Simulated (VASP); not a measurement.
# NaF: convergence, excitons with model screening

NaF, Fm-3m (no. 225), 2 atoms in the cell. PBE, BSE with a model dielectric function; PAW potentials Na_sv_GW, F_GW (PBE set). VASP 6.6.1.

Wanted: eps static mean within 1 %; spectrum broadened by 0.3 eV (imaginary part of ε) within 12 %.

k mesh of the G0W0 step: 4 × 4 × 4; Optimised for: spectrum.

POSCAR:
```
NaF
1.0
    0.0000000000      2.3200000000      2.3200000000
    2.3200000000      0.0000000000      2.3200000000
    2.3200000000      2.3200000000      0.0000000000
Na F
1 1
Direct
    0.0000000000      0.0000000000      0.0000000000
    0.5000000000      0.5000000000      0.5000000000
```

The series start from Solver (IBSE): 3; Solver precision: High; Conduction bands in the pairs: 4; Valence bands in the pairs: 3; Largest pair energy, which also ends the spectrum (eV): 25; k mesh: 6 × 6 × 6. Each series keeps the choices made before it, and each single choice may use up half of a tolerance. Times cover all steps of a run.

## Solver (IBSE)

| Solver (IBSE) | Eps static mean | Spectrum broadened by 0.3 eV (imaginary part of ε), largest deviation against the largest value | Time (s) |
|---|---|---|---|
| 3 | 1.645 | 0 % | 42 |
| 2 | 1.645 | 0 % | 43 |
| 1 | 1.64 | 0.18 % | 56 |

Chosen: 3; no other choice that stays within half of the tolerance saves 30 % of the time.

## Solver precision

| Solver precision | Eps static mean | Spectrum broadened by 0.3 eV (imaginary part of ε), largest deviation against the largest value | Time (s) |
|---|---|---|---|
| Low | 1.645 | 0 % | 41 |
| Medium | 1.645 | 0 % | 42 |
| High (reference) | 1.645 | 0 % | 42 |

Chosen: Low, the loosest value from which every tighter one stays within half of the tolerance.

## Conduction bands in the pairs

| Conduction bands in the pairs | Eps static mean | Spectrum broadened by 0.3 eV (imaginary part of ε), largest deviation against the largest value | Time (s) |
|---|---|---|---|
| 1 | 1.337 | 37 % | 36 |
| 2 | 1.47 | 33 % | 38 |
| 4 | 1.645 | 1.3 % | 41 |
| 8 (reference) | 1.653 | 0 % | 52 |

Chosen: 4.

## Valence bands in the pairs

| Valence bands in the pairs | Eps static mean | Spectrum broadened by 0.3 eV (imaginary part of ε), largest deviation against the largest value | Time (s) |
|---|---|---|---|
| 1 | 1.274 | 97 % | 37 |
| 2 | 1.547 | 67 % | 39 |
| 3 | 1.645 | 0 % | 41 |
| 4 | 1.645 | 0 % | 44 |
| 6 (reference) | 1.645 | 0 % | 49 |

Chosen: 3.

## Largest pair energy, which also ends the spectrum (eV)

| Largest pair energy, which also ends the spectrum (eV) | Eps static mean | Spectrum broadened by 0.3 eV (imaginary part of ε), largest deviation against the largest value | Time (s) |
|---|---|---|---|
| 9 | refused | refused | 37 |
| 13 | 1.097 | 87 % | 33 |
| 18 | 1.369 | 36 % | 41 |
| 25 (reference) | 1.645 | 0 % | 41 |

Chosen: 25; the next looser run is off by more than half of the tolerance, so convergence isn't shown beyond this value.

VASP's message at the runs that stop: The number of conduction band and valence band pairs is zero. This indicates that NBANDSV or NBANDSO are not properly set up. The VASP default is to set them to the number of occupied orbitals. Try to set them manually. It is also possible that OMEGAMAX is too small; please increase it.

## k mesh

| k mesh | Eps static mean | Spectrum broadened by 0.3 eV (imaginary part of ε), largest deviation against the largest value | Time (s) |
|---|---|---|---|
| 4 × 4 × 4 | 1.649 | 56 % | 33 |
| 6 × 6 × 6 | 1.645 | 13 % | 41 |
| 8 × 8 × 8 (reference) | 1.643 | 0 % | 81 |

Chosen: 8 × 8 × 8; the next looser run is off by more than half of the tolerance, so convergence isn't shown beyond this value.

## All choices together

| Input | Eps static mean | Spectrum broadened by 0.3 eV (imaginary part of ε), largest deviation against the largest value | Time (s) |
|---|---|---|---|
| chosen settings | 1.643 | 0.91 % | 81 |
| reference settings throughout | 1.651 | 0 % | 208 |

The chosen settings stay within the tolerance of the reference run, but the reference itself isn't shown to be converged in: Largest pair energy, which also ends the spectrum (eV), k mesh.

## The input

INCAR.step1:
```
PREC = Accurate
ENCUT = 490
ISMEAR = 0
SIGMA = 0.02
EDIFF = 1E-8
LASPH = True
KPAR = 4
LWAVE = False
LCHARG = False
LEPSILON = True
LRPA = True
```

INCAR.step2, as INCAR.step1 but for:
```
- LWAVE = False
- LEPSILON = True
- LRPA = True
+ LWAVE = True
```

INCAR.step3:
```
PREC = Accurate
ENCUT = 490
ISMEAR = 0
SIGMA = 0.02
EDIFF = 1E-7
LASPH = True
KPAR = 4
LWAVE = True
LCHARG = False
ALGO = Exact
NELM = 1
LOPTICS = True
ISTART = 1
NBANDS = 68
NEDOS = 2000
```

INCAR.step4:
```
PREC = Accurate
ENCUT = 490
ISMEAR = 0
SIGMA = 0.02
LASPH = True
KPAR = 4
LWAVE = True
LCHARG = False
ALGO = EVGW0
NELMGW = 1
ISTART = 1
NBANDS = 68
ENCUTGW = 120
NOMEGA = 96
OMEGAMAX = 20
NBANDSGW = 24
PRECFOCK = Fast
```

INCAR.step5:
```
PREC = Accurate
ENCUT = 490
ISMEAR = 0
SIGMA = 0.02
EDIFF = 1E-7
LASPH = True
KPAR = 4
LWAVE = True
LCHARG = False
LOPTICS = True
NBANDS = 20
NEDOS = 2000
```

INCAR.step6:
```
PREC = Accurate
ENCUT = 490
ISMEAR = 0
SIGMA = 0.02
EDIFF = 1E-7
LASPH = True
KPAR = 4
LWAVE = False
LCHARG = False
ALGO = TDHF
NBANDS = 20
NBANDSO = 3
NBANDSV = 4
IBSE = 3
LHARTREE = True
LADDER = True
LFXC = False
LHFCALC = True
LMODELHF = True
AEXX = 0.5574
HFSCREEN = 1.81
SCISSOR = 4.169
ENCUTGW = 120
PRECFOCK = Fast
ANTIRES = 0
OMEGAMAX = 25
CSHIFT = 0.15
NOMEGA = 1000
ISTART = 1
BSEPREC = Low
```

KPOINTS.step1:
```
k-points
0
Gamma
  8 8 8
```

KPOINTS.step2:
```
k-points
0
Gamma
  4 4 4
```

KPOINTS.step5:
```
Automatic mesh
0
Gamma
  8 8 8
  0 0 0
```

Commands (each step's output is kept before the next begins):
```
cat potpaw_PBE.64/Na_sv_GW/POTCAR potpaw_PBE.64/F_GW/POTCAR > POTCAR
cp INCAR.step1 INCAR
cp KPOINTS.step1 KPOINTS
mpirun -np 4 vasp_std > vasp.out
rm WAVECAR CHG
cp INCAR.step2 INCAR
cp KPOINTS.step2 KPOINTS
mpirun -np 4 vasp_std > vasp.out
cp INCAR.step3 INCAR
mpirun -np 4 vasp_std > vasp.out
cp INCAR.step4 INCAR
mpirun -np 4 vasp_std > vasp.out
rm W*.tmp WAVECAR CHG WAVEDER
cp INCAR.step5 INCAR
cp KPOINTS.step5 KPOINTS
mpirun -np 4 vasp_std > vasp.out
cp INCAR.step6 INCAR
mpirun -np 4 vasp_std > vasp.out
```

Limits: The 8×8×8 mesh is coarse for a spectrum: peaks stand apart that a denser mesh merges; the scissor comes from a small G0W0 step, so absolute energies aren't converged; the pairs hold 3 valence and 4 conduction bands, and what lies beyond is missing from ε.

The chosen input took VASP 6.6.1 81 s on 4 cores (Intel Xeon 6975P-C (Granite Rapids)), a shared host.
